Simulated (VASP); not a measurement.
# Na2Te: the relaxed cell at several levels, part 3 of 3

Aim: relax Na2Te at several levels and hold each cell against experiment. LASPH is on for some levels and off for others; the table marks which. The start is a cell from a database of measured crystal structures.

VASP 6.6.1, plane waves and PAW; the level of theory is named at each step.

So far. Step 3 (Relaxation with LDA): It ends at 30.13 Å³/atom, -7.0 % from the start, with 0.02 GPa left. The conventional cell has a = 7.124 Å. Step 4 (Relaxation with PBE): It ends at 32.90 Å³/atom, +1.5 % from the start, with -0.01 GPa left. The conventional cell has a = 7.336 Å.

## Step 5: Relaxation with r2SCAN (continued)

Level of this step: r2SCAN; plane waves and PAW (Na_pv, Te) (VASP).

Parts of OUTCAR (step 5):

```text
  Total        0.0077446      0.0077446      0.0077446      0.0000000      0.0000000     -0.0000000
  in kB        0.1285578      0.1285578      0.1285578      0.0000000      0.0000000     -0.0000000
  external PRESSURE =       0.1285578 kB  Pullay stress =       0.0000000 kB

 POSITION                                       TOTAL-FORCE (eV/Angst)
 -----------------------------------------------------------------------------------
      1.82039      1.82039      1.82039         0.000000      0.000000     -0.000000
      5.46117      5.46117      5.46117        -0.000000     -0.000000      0.000000
      0.00000      0.00000      0.00000        -0.000000     -0.000000     -0.000000
 -----------------------------------------------------------------------------------
    total drift:                                0.000000     -0.000000      0.000000

  FREE ENERGIE OF THE ION-ELECTRON SYSTEM (eV)
  ---------------------------------------------------
  free  energy   TOTEN  =       -35.9254521222 eV

  energy  without entropy=      -35.9254521221  energy(sigma->0) =      -35.92545212

[... 2 parts as in an earlier step ...]

[... 2 further parts left out ...]
[key lines of the parts left out:]
E-fermi :   1.6249
```

Relaxation path:

```csv
step,energy less that of the first step (eV),largest force (eV/Å),pressure (GPa),volume (Å³)
1,0.0000,0.0000,-0.22,97.25
2,-0.0008,0.0000,-0.07,96.62
3,-0.0008,0.0000,0.01,96.52
```

```csv
"conventional cell, symmetrised",before,after,change
a (Å),7.300,7.282,-0.3 %
b (Å),7.300,7.282,-0.3 %
c (Å),7.300,7.282,-0.3 %
volume (Å³/atom),32.42,32.17,-0.8 %
```

Final coordinates:

```cif
data_structure
_symmetry_space_group_name_H-M 'P 1'
_symmetry_Int_Tables_number 1
_cell_length_a 5.1488
_cell_length_b 5.1488
_cell_length_c 5.1488
_cell_angle_alpha 60.000
_cell_angle_beta 60.000
_cell_angle_gamma 60.000
_cell_volume 96.52
loop_
_atom_site_label
_atom_site_type_symbol
_atom_site_fract_x
_atom_site_fract_y
_atom_site_fract_z
_atom_site_occupancy
Na1 Na 0.25000 0.25000 0.25000 1
Na2 Na 0.75000 0.75000 0.75000 1
Te3 Te 0.00000 0.00000 0.00000 1
```

It ends at 32.17 Å³/atom, -0.8 % from the start, with 0.01 GPa left. The conventional cell has a = 7.282 Å.

## Step 6: Relaxation with PBEsol + D3(BJ)

This step: PBEsol with D3(BJ); plane waves and PAW (Na_pv, Te) (VASP 6.6.1).

A dispersion term adds the long-range attraction that semilocal functionals lack. D3 with Becke-Johnson damping keeps a finite attraction at short range.

Input file INCAR:

```
SYSTEM = Na2Te
PREC = Accurate
ENCUT = 520
EDIFF = 1E-06
NELM = 100
ISMEAR = -1
SIGMA = 0.05
LREAL = .FALSE.
ALGO = Normal
GGA = PS
IVDW = 12
NBANDS = 16
LORBIT = 11
LWAVE = .FALSE.
LCHARG = .FALSE.
KPAR = 2
IBRION = 2
NSW = 60
ISIF = 3
EDIFFG = -0.01
```

Input file POSCAR:

```
Na2Te
1.0
    0.0000000000      3.6500000000      3.6500000000
    3.6500000000      0.0000000000      3.6500000000
    3.6500000000      3.6500000000      0.0000000000
Na Te
2 1
Direct
    0.2500000000      0.2500000000      0.2500000000
    0.7500000000      0.7500000000      0.7500000000
    0.0000000000      0.0000000000      0.0000000000
```

Input file KPOINTS:

```
Automatic mesh
0
Gamma
6 6 6
0 0 0
```

The projector-augmented-wave data sets are Na_pv and Te (PBE family, release 64).

Started as:

```console
mpirun -np 2 vasp_std
```

Output:

```text
[banner, memory and clock lines left out]
running    2 mpi-ranks, on    1 nodes
[...]
[... a notice as in an earlier step ...]

 LDA part: xc-table for (Slater+PW92), standard interpolation
 POSCAR, INCAR and KPOINTS ok, starting setup
[...]
entering main loop
       N       E                     dE             d eps       ncg     rms          rms(c)
[... 13 cycles as in an earlier step ...]
   1 F= -.97480196E+01 E0= -.97480196E+01  d E =-.974802E+01
[... from here on, the cycles between the ionic steps are left out ...]
   2 F= -.97831380E+01 E0= -.97831380E+01  d E =-.351184E-01
   3 F= -.97896456E+01 E0= -.97896456E+01  d E =-.416260E-01
   4 F= -.97907767E+01 E0= -.97907767E+01  d E =-.427570E-01
[...]
reached required accuracy - stopping structural energy minimisation
```

It took 35 s on 2 MPI ranks of AMD EPYC 7R43, shared host; peak memory 0.46 GiB; 68 s of CPU time.

Parts of OUTCAR (step 6):

```text
 Edisp (eV)   -0.80412

 Edisp (eV)   -0.79358

  Total       0.00689     0.00689     0.00689     0.00000    -0.00000     0.00000
  in kB       0.12341     0.12341     0.12341     0.00000    -0.00000     0.00000
  external pressure =        0.12 kB  Pullay stress =        0.00 kB

 POSITION                                       TOTAL-FORCE (eV/Angst)
 -----------------------------------------------------------------------------------
      1.77485      1.77485      1.77485        -0.000000      0.000000      0.000000
      5.32455      5.32455      5.32455         0.000000     -0.000000     -0.000000
      0.00000      0.00000      0.00000        -0.000000      0.000000      0.000000
 -----------------------------------------------------------------------------------
    total drift:                                0.000000     -0.000000      0.000000

  FREE ENERGIE OF THE ION-ELECTRON SYSTEM (eV)
  ---------------------------------------------------
  free  energy   TOTEN  =        -9.7907766517 eV

  energy  without entropy=       -9.7907766517  energy(sigma->0) =       -9.79077665

[... 2 parts as in an earlier step ...]

[... 2 further parts left out ...]
[key lines of the parts left out:]
E-fermi :   2.1521
```

After so large a change of volume the plane waves of the start cell no longer fit, so the final stress carries a basis-set error.

It ends at 29.82 Å³/atom, -8.0 % from the start, with 0.01 GPa left. The conventional cell has a = 7.099 Å. Against plain PBEsol, the dispersion term moves a by -2.1 %.

## Step 7: The cells as a table

This step: relaxed cells at several levels; plane waves and PAW (VASP 6.6.1).

This step runs nothing: it gathers the runs above.

Lengths are those of the conventional cell; cost is the wall time of each run, as given at its step, times its ranks, without the set-up around it; LASPH differs between rows, which moves results and costs too. Results by level, by row:

```csv
level,volume (Å³/atom),change from the start (%),a (Å),cost (core minutes),LASPH
PBEsol,31.78,-2,7.251,1,off
LDA,30.13,-7,7.124,1.1,off
PBE,32.9,1.5,7.336,0.967,off
r2SCAN,32.17,-0.8,7.282,5.2,on
PBEsol + D3(BJ),29.82,-8,7.099,1.17,off
```

## Step 8: Results

- volume, PBEsol: 31.78 Å³/atom
- volume, LDA: 30.13 Å³/atom
- volume, PBE: 32.90 Å³/atom
- volume, r2SCAN: 32.17 Å³/atom
- volume, PBEsol + D3(BJ): 29.82 Å³/atom

In words: For Na2Te the levels give volumes between 29.82 Å³/atom (PBEsol + D3(BJ)) and 32.90 Å³/atom (PBE), a spread of 10.3 %, while the cost of the finished runs spans a factor of 5.4. Against the volume of the start, a cell from experiment, r2SCAN comes nearest (-0.8 %) and PBEsol + D3(BJ) lies farthest (-8.0 %); thermal expansion is in that cell alone. Within 2 % of it: PBEsol, PBE and r2SCAN. The costs hold the number of ionic steps as well as the price of the functional. Adding D3(BJ) to PBEsol changes the volume by -6.2 % (a by -2.1 %). Within 0.02 Å all end in space group Fm-3m; the runs can't lower the symmetry of the start. LASPH is on for some levels and off for others, so differences between them are not the functional's alone. Each is a single relaxation on the plane waves of the start cell, so larger changes of volume carry a basis-set error that was not tested here. Zero-point and thermal expansion are not included.

[Lines on the potential files, build, host, timing and source positions are cut from VASP's logs without a mark.]

[Logs are printed without paths, hosts, clocks, repeated set-up lines and the standing remarks that a program may print on its own settings, such as how far it seeks lower states.]

[Hosts, paths, dates, database ids (printed as entryN), source tags and the programs' standing remarks are cut or masked in the printed files.]

[A measured line is paired with the nearest computed mode of its activity, which favours agreement.]

[In band tables of VASP the shares of atoms and orbitals are scaled to a sum of 1 inside the atoms' spheres.]
